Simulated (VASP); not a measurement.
# BaNbNO2 (P4/mmm) in VASP: further runs

BaNbNO2 is run at these levels: PBEsol; tasks: single point.

Everything below comes from runs of VASP 6.6.1. Logs are shortened: lines on timing, memory, paths and dates and some standing lists are left out, and cuts for length are marked.

### 1 The cell of the first run

Symmetry: P4/mmm, No. 123, tetragonal system. Conventional cell: a = 4.025 Å, b = 4.025 Å, c = 4.008 Å, α = 90.00°, β = 90.00°, γ = 90.00°. Ba (site symmetry 4/mmm) has 8 O at 2.84 Å and 4 N at 2.85 Å and 8 Nb at 3.48 Å within 3.7 Å. Within 2.7 Å of Nb (site symmetry 4/mmm) lie 2 N at 2.00 Å and 4 O at 2.01 Å. Within 2.7 Å of N (site symmetry 4/mmm) lie 2 Nb at 2.00 Å. Within 2.7 Å of O (site symmetry mmm) lie 2 Nb at 2.01 Å.

### 2 Single point, PBEsol

The input, INCAR:

```
PREC     = Accurate       # precision mode
ENCUT    = 600            # plane-wave cutoff, eV
EDIFF    = 1E-6           # SCF threshold, eV
ISMEAR   = 0              # smearing method
SIGMA    = 0.01           # smearing width, eV
LREAL    = False          # projectors in reciprocal space
LASPH    = True           # aspherical terms in the spheres
NELM     = 120            # most SCF steps
ALGO     = Normal         # electronic algorithm
ISIF     = 2              # what is computed and relaxed
LWAVE    = False          # write WAVECAR
LCHARG   = False          # write CHGCAR
GGA      = PS             # functional
NBANDS   = 28             # bands
GGA_COMPAT= False
```

The input, KPOINTS:

```
Automatic mesh
0
Gamma
  4 4 4
```

The input, POSCAR:

```
BaNbNO2
1.0
    4.0251291064      0.0000000000      0.0000000000
    0.0000000000      4.0251291064      0.0000000000
    0.0000000000      0.0000000000      4.0079472573
Ba Nb N O
1 1 1 2
Direct
    0.0000000000      0.0000000000      0.0000000000
    0.5000000000      0.5000000000      0.5000000000
    0.5000000000      0.5000000000      0.0000000000
    0.0000000000      0.5000000000      0.5000000000
    0.5000000000      0.0000000000      0.5000000000
```

Potentials or basis: VASP PAW PBE potentials, release 64 (Ba_sv, Nb_sv, N, O).

Started as:

```sh
cat potpaw_PBE.64/Ba_sv/POTCAR potpaw_PBE.64/Nb_sv/POTCAR potpaw_PBE.64/N/POTCAR potpaw_PBE.64/O/POTCAR > POTCAR
mpirun -np 1 vasp_std > vasp.out
```

OUTCAR:

```text
PREC = Accurate
   ENCUT = 600
   EDIFF = 1E-6
   ISMEAR = 0
   LREAL = False
   LASPH = True
   NELM = 120
   ISIF = 2
   GGA = PS

 ion  position               nearest neighbor table
   1  0.000  0.000  0.000-   4 2.84   5 2.84   4 2.84   5 2.84   4 2.84   4 2.84   5 2.84   5 2.84
                             3 2.85   3 2.85   3 2.85   3 2.85   2 3.48   2 3.48   2 3.48   2 3.48
   2  0.500  0.500  0.500-   3 2.00   3 2.00   5 2.01   4 2.01   5 2.01   4 2.01   1 3.48   1 3.48
                             1 3.48   1 3.48   1 3.48   1 3.48   1 3.48   1 3.48
   3  0.500  0.500  0.000-   2 2.00   2 2.00   1 2.85   1 2.85   1 2.85   1 2.85
   4  0.000  0.500  0.500-   2 2.01   2 2.01   1 2.84   1 2.84   1 2.84   1 2.84
   5  0.500  0.000  0.500-   2 2.01   2 2.01   1 2.84   1 2.84   1 2.84   1 2.84

  LATTYP: Found a simple tetragonal cell.
 ALAT       =     4.0251291064
 C/A-ratio  =     0.9957313545

  Lattice vectors:

 A1 = (   4.0251291064,   0.0000000000,   0.0000000000)
 A2 = (   0.0000000000,   4.0251291064,   0.0000000000)
 A3 = (   0.0000000000,   0.0000000000,   4.0079472573)

Analysis of symmetry for initial positions (statically):
=====================================================================
 Subroutine PRICEL returns:
 Original cell was already a primitive cell.

 Routine SETGRP: Setting up the symmetry group for a
 simple tetragonal supercell.

 Subroutine GETGRP returns: Found 16 space group operations
 (whereof 16 operations were pure point group operations)
 out of a pool of 16 trial point group operations.

The static configuration has the point symmetry D_4h.

Analysis of symmetry for dynamics (positions and initial velocities):
=====================================================================
 Subroutine PRICEL returns:
 Original cell was already a primitive cell.

 Routine SETGRP: Setting up the symmetry group for a
 simple tetragonal supercell.

 Subroutine GETGRP returns: Found 16 space group operations
 (whereof 16 operations were pure point group operations)
 out of a pool of 16 trial point group operations.

The dynamic configuration has the point symmetry D_4h.

 Subroutine INISYM returns: Found 16 space group operations
 (whereof 16 operations are pure point group operations),
 and found     1 'primitive' translations

----------------------------------------------------------------------------------------

                                     Primitive cell

  volume of cell :      64.9354

  direct lattice vectors                    reciprocal lattice vectors
     4.025129106  0.000000000  0.000000000     0.248439236  0.000000000  0.000000000
     0.000000000  4.025129106  0.000000000     0.000000000  0.248439236  0.000000000
     0.000000000  0.000000000  4.007947257     0.000000000  0.000000000  0.249504281

  length of vectors
     4.025129106  4.025129106  4.007947257     0.248439236  0.248439236  0.249504281

  position of ions in fractional coordinates (direct lattice)
     0.000000000  0.000000000  0.000000000
     0.500000000  0.500000000  0.500000000
     0.500000000  0.500000000  0.000000000
     0.000000000  0.500000000  0.500000000
     0.500000000  0.000000000  0.500000000

  ion indices of the primitive-cell ions
   primitive index   ion index
                 1           1
                 2           2
                 3           3
                 4           4
                 5           5

----------------------------------------------------------------------------------------

 KPOINTS: Automatic mesh

Automatic generation of k-mesh.
 Grid dimensions read from file:
 generate k-points for:    4    4    4

 Generating k-lattice:

  Cartesian coordinates                     Fractional coordinates (reciprocal lattice)
     0.062109809  0.000000000  0.000000000     0.250000000  0.000000000  0.000000000
     0.000000000  0.062109809  0.000000000     0.000000000  0.250000000  0.000000000
     0.000000000  0.000000000  0.062376070     0.000000000  0.000000000  0.250000000

  Length of vectors
     0.062109809  0.062109809  0.062376070

  Shift w.r.t. Gamma in fractional coordinates (k-lattice)
     0.000000000  0.000000000  0.000000000

 Subroutine IBZKPT returns following result:
 ===========================================

 Found     18 irreducible k-points:

 Following reciprocal coordinates:
            Coordinates               Weight
  0.000000  0.000000  0.000000      1.000000
  0.250000  0.000000  0.000000      4.000000
  0.500000  0.000000  0.000000      2.000000
  0.250000  0.250000  0.000000      4.000000
  0.500000  0.250000  0.000000      4.000000
  0.500000  0.500000  0.000000      1.000000
[... 10 lines left out ...]
  0.500000  0.250000  0.500000      4.000000
  0.500000  0.500000  0.500000      1.000000
   k-points           NKPTS =     18   k-points in BZ     NKDIM =     18   number of bands    NBANDS=     28
   number of dos      NEDOS =    301   number of ions     NIONS =      5
   total plane-waves  NPLWV =  32768
   dimension x,y,z NGX =    32 NGY =   32 NGZ =   32
   dimension x,y,z NGXF=    64 NGYF=   64 NGZF=   64
   ions per type =               1   1   1   2
   NGX,Y,Z   is equivalent  to a cutoff of  13.22, 13.22, 13.27 a.u.
   NGXF,Y,Z  is equivalent  to a cutoff of  26.43, 26.43, 26.55 a.u.
 SYSTEM =  unknown system
   PREC   = accura    normal or accurate (medium, high low for compatibility)
   ISTART =      0    job   : 0-new  1-cont  2-samecut
   ICHARG =      2    charge: 1-file 2-atom 10-const
   ISPIN  =      1    spin polarized calculation?
   LNONCOLLINEAR =      F non collinear calculations
   LSORBIT =      F    spin-orbit coupling
   LASPH  =      T    aspherical Exc in radial PAW
   ENCUT  =  600.0 eV  44.10 Ry    6.64 a.u.   8.04  8.04  8.00*2*pi/ulx,y,z
   NELM   =    120;   NELMIN=  2; NELMDL= -5     # of ELM steps
   EDIFF  = 0.1E-05   stopping-criterion for ELM
   LREAL  =      F    real-space projection
   EDIFFG = 0.1E-04   stopping-criterion for IOM
   NSW    =      0    number of steps for IOM
   IBRION =     -1    ionic relax: 0-MD 1-quasi-New 2-CG
   NFREE  =      0    steps in history (QN), initial steepest desc. (CG)
   ISIF   =      2    stress and relaxation
   ISYM   =      2    0-nonsym 1-usesym 2-fastsym
   POTIM  = 0.5000    time-step for ionic-motion
   TEBEG  =    0.0;   TEEND  =   0.0 temperature during run
   PSTRESS=    0.0 pullay stress
   NELECT =      40.0000    total number of electrons
   NUPDOWN=      -1.0000    fix difference up-down
   EMIN   =  10.00;   EMAX   =-10.00  energy-range for DOS
   EFERMI =   0.00;   METHOD = LEGACY
   ISMEAR =     0;   SIGMA  =   0.01  broadening in eV -4-tet -1-fermi 0-gaus
   EFERMI_NEDOS =   21; number of points for ismear=-14 and -15
   IALGO  =     38    algorithm
   IMIX   =      4    mixing-type and parameters
     AMIX     =   0.40;   BMIX     =  1.00
     AMIX_MAG =   1.60;   BMIX_MAG =  1.00
  volume/ion in A,a.u.               =      12.99        87.64
  Fermi-wavevector in a.u.,A,eV,Ry     =   1.392946  2.632286 26.399365  1.940299
  Thomas-Fermi vector in A             =   2.516640
   LORBIT       =      0    0 simple, 1 ext, 2 COOP (PROOUT), +10 PAW based schemes
   GGA     = PS    functional components
   LHFCALC =     F    Hartree Fock is set to
   AEXX    =    0.0000 exact exchange contribution
   IVDW    =     0    specifies the selected vdW correction
   LEPSILON=     F    determine dielectric tensor
   LRPA    =     F    only Hartree local field effects (RPA)
 non-spin polarized calculation
 Gauss-broadening in eV      SIGMA  =   0.01
  energy-cutoff  :      600.00
  volume of cell :       64.94
 maximum number of plane-waves:      2180
   NGX = 17   NGY = 17   NGZ = 17

 number of electron      40.0000008 magnetization

 Free energy of the ion-electron system (eV)
  ---------------------------------------------------
  ext. energy  EPLUGINS =         0.00000000
  ---------------------------------------------------
  free energy    TOTEN  =       -43.33328802 eV

  energy without entropy =      -43.33313410  energy(sigma->0) =      -43.33321106

 E-fermi :   6.2785     XC(G=0): -11.7814

 val. band max:        6.2659562369   @ k =   0.5000   0.0000   0.0000
 cond. band min:       6.2882639430   @ k =   0.0000   0.0000   0.2500
 fundamental gap:      0.0223077061
 Fermi energy:         6.2785467147

 k-point     1 :       0.0000    0.0000    0.0000
  band No.  band energies     occupation
      1     -49.2139      2.00000
      2     -25.4973      2.00000
      3     -25.4973      2.00000
      4     -25.2030      2.00000
      5     -19.9226      2.00000
      6     -12.4159      2.00000
[... 20 lines left out ...]
     27      10.9085      0.00000
     28      13.0631      0.00000

 k-point     2 :       0.2500    0.0000    0.0000
  band No.  band energies     occupation
      1     -49.2127      2.00000
      2     -25.5784      2.00000
      3     -25.4945      2.00000
      4     -25.2002      2.00000
      5     -19.8594      2.00000
      6     -12.4359      2.00000
[... 20 lines left out ...]
     27      12.6817      0.00000
     28      13.0733      0.00000

 k-point     3 :       0.5000    0.0000    0.0000
  band No.  band energies     occupation
      1     -49.2114      2.00000
      2     -25.6570      2.00000
      3     -25.4917      2.00000
      4     -25.1973      2.00000
      5     -19.7956      2.00000
      6     -12.5402      2.00000
[... 20 lines left out ...]
     27      12.7397      0.00000
     28      14.1326      0.00000

 k-point     4 :       0.2500    0.2500    0.0000
  band No.  band energies     occupation
      1     -49.2114      2.00000
      2     -25.5759      2.00000
      3     -25.5720      2.00000
      4     -25.1974      2.00000
      5     -19.8130      2.00000
      6     -11.9856      2.00000
[... 392 lines left out ...]
     27      13.2402      0.00000
     28      13.3831      0.00000

 k-point    17 :       0.5000    0.2500    0.5000
  band No.  band energies     occupation
      1     -49.2084      2.00000
      2     -25.6418      2.00000
      3     -25.5634      2.00000
      4     -25.2741      2.00000
      5     -19.6972      2.00000
      6     -11.8773      2.00000
[... 20 lines left out ...]
     27      14.1220      0.00000
     28      14.2293      0.00000

 k-point    18 :       0.5000    0.5000    0.5000
  band No.  band energies     occupation
      1     -49.2072      2.00000
      2     -25.6382      2.00000
      3     -25.6382      2.00000
      4     -25.2705      2.00000
      5     -19.6637      2.00000
      6     -11.2923      2.00000
[... 20 lines left out ...]
     27      14.8774      0.00000
     28      14.9853      0.00000

------------------------ aborting loop because EDIFF is reached ----------------------------------------

  FORCE on cell =-STRESS in cart. coord.  units (eV):
  Direction    XX          YY          ZZ          XY          YZ          ZX
  --------------------------------------------------------------------------------------
  -------------------------------------------------------------------------------------
  Total        4.5876423      4.5876423      5.3475900      0.0000000      0.0000000      0.0000000
  in kB      113.1927223    113.1927223    131.9432146      0.0000000      0.0000000      0.0000000
  external PRESSURE =     119.4428864 kB  Pullay stress =       0.0000000 kB

 VOLUME and BASIS-vectors are now :
 -----------------------------------------------------------------------------
  energy-cutoff  :      600.00
  volume of cell :       64.94
      direct lattice vectors                 reciprocal lattice vectors
     4.025129106  0.000000000  0.000000000     0.248439236  0.000000000  0.000000000
     0.000000000  4.025129106  0.000000000     0.000000000  0.248439236  0.000000000
     0.000000000  0.000000000  4.007947257     0.000000000  0.000000000  0.249504281

 POSITION                                       TOTAL-FORCE (eV/Angst)
 -----------------------------------------------------------------------------------
      0.00000      0.00000      0.00000         0.000000      0.000000      0.000000
      2.01256      2.01256      2.00397         0.000000      0.000000      0.000000
      2.01256      2.01256      0.00000         0.000000      0.000000      0.000000
      0.00000      2.01256      2.00397         0.000000      0.000000      0.000000
      2.01256      0.00000      2.00397         0.000000      0.000000      0.000000
 -----------------------------------------------------------------------------------
    total drift:                                0.000000     -0.000000     -0.000000

  FREE ENERGIE OF THE ION-ELECTRON SYSTEM (eV)
  ---------------------------------------------------
  free  energy   TOTEN  =       -43.3332880189 eV

  energy  without entropy=      -43.3331340993  energy(sigma->0) =      -43.33321106
```

It took 44 s on 1 thread of Intel Xeon Platinum 8375C at 2.90GHz (Ice Lake), shared host; peak memory 0.2 GiB.

Results:

| Quantity | Value |
| --- | --- |
| Free energy | -43.3333 eV |
| Pressure | 11.9 GPa |
| Band gap on the k mesh | 0.02 eV (least direct gap 0.18 eV) |

Stress tensor (GPa, compression positive):
```
11.32  0.00  0.00
 0.00 11.32  0.00
 0.00  0.00 13.19
```

Levels at points of the mesh, in eV from the valence-band top:
| k point | band 16 | band 17 | band 18 | band 19 | band 20 | band 21 | band 22 | band 23 | band 24 | band 25 |
| --- | --- | --- | --- | --- | --- | --- | --- | --- | --- | --- |
| (0.00, 0.00, 0.00) | -2.75 | -2.75 | -0.38 | -0.38 | -0.11 | 0.07 | 0.07 | 0.20 | 3.25 | 3.33 |
| (0.50, 0.00, 0.00) | -4.04 | -3.66 | -2.02 | -1.33 | 0.00 | 0.36 | 2.67 | 2.85 | 4.71 | 5.39 |
| (0.50, 0.50, 0.00) | -4.95 | -2.21 | -0.44 | -0.44 | -0.30 | 2.88 | 2.88 | 3.55 | 6.41 | 6.45 |
| (0.00, 0.00, 0.50) | -3.68 | -2.77 | -2.77 | -2.55 | -2.55 | 0.17 | 4.16 | 4.26 | 4.26 | 5.38 |
| (0.50, 0.00, 0.50) | -3.62 | -3.27 | -2.96 | -2.81 | -0.60 | 2.70 | 4.06 | 4.16 | 4.99 | 6.65 |
| (0.50, 0.50, 0.50) | -4.18 | -4.18 | -2.12 | -0.37 | -0.37 | 3.94 | 4.77 | 4.77 | 4.91 | 4.91 |

Caveat: the cell stands under pressure; the PAW data sets were made with another functional, which shifts forces and pressure a little; spin-orbit coupling is left out, which moves the levels of the heavy elements. A k mesh can miss the band edges.

### 3 Single point, PBEsol

This run uses another cell than the first one, of 13.35 Å³/atom.

The input, INCAR:

```
PREC = Accurate
ENCUT = 600
EDIFF = 1E-6
ISMEAR = 0
SIGMA = 0.01
LREAL = F
LASPH = T
NELM = 120
ALGO = Normal
ISIF = 2
LWAVE = F
LCHARG = F
GGA = PS
NBANDS = 28
GGA_COMPAT = F
```

KPOINTS is that of step 2.

POSCAR, as its differences from that of step 2:

```diff
@@ -2,5 +2,5 @@
 1.0
-    4.0251291064      0.0000000000      0.0000000000
-    0.0000000000      4.0251291064      0.0000000000
-    0.0000000000      0.0000000000      4.0079472573
+    4.0620589592      0.0000000000      0.0000000000
+    0.0000000000      4.0620589592      0.0000000000
+    0.0000000000      0.0000000000      4.0447194697
 Ba Nb N O
```

Potentials or basis: VASP PAW PBE potentials, release 64 (Ba_sv, Nb_sv, N, O).

Started as:

```sh
cat potpaw_PBE.64/Ba_sv/POTCAR potpaw_PBE.64/Nb_sv/POTCAR potpaw_PBE.64/N/POTCAR potpaw_PBE.64/O/POTCAR > POTCAR
mpirun -np 1 vasp_std > vasp.out
```

Run time: 41 s. Hardware: 1 thread of Intel Xeon Platinum 8375C at 2.90GHz (Ice Lake), shared host; peak memory 0.2 GiB.

It converged, with:

| Quantity | Value |
| --- | --- |
| Free energy | -43.4351 eV |
| Pressure | 5.7 GPa |
| Band gap on the k mesh | 0.07 eV (least direct gap 0.19 eV) |

Stress tensor (GPa, compression positive):
```
5.21 0.00 0.00
0.00 5.21 0.00
0.00 0.00 6.62
```

Levels at points of the mesh, in eV from the valence-band top:
```csv
k point,band 16,band 17,band 18,band 19,band 20,band 21,band 22,band 23,band 24,band 25
"(0.00, 0.00, 0.00)",-2.65,-2.65,-0.31,-0.31,-0.06,0.13,0.13,0.20,3.32,3.39
"(0.50, 0.00, 0.00)",-3.88,-3.59,-1.89,-1.21,0.00,0.40,2.60,2.78,4.52,5.36
"(0.50, 0.50, 0.00)",-4.74,-2.09,-0.40,-0.40,-0.31,2.82,2.82,3.47,6.32,6.34
"(0.00, 0.00, 0.50)",-3.55,-2.69,-2.69,-2.44,-2.44,0.21,3.99,4.17,4.17,5.37
"(0.50, 0.00, 0.50)",-3.44,-3.22,-2.87,-2.71,-0.52,2.64,3.99,4.06,4.81,6.54
"(0.50, 0.50, 0.50)",-4.09,-4.09,-2.02,-0.31,-0.31,3.82,4.76,4.76,4.78,4.78
```

Caveat: the cell stands under pressure; the PAW data sets were made with another functional, which shifts forces and pressure a little; spin-orbit coupling is left out, which moves the levels of the heavy elements. A k mesh can miss the band edges.
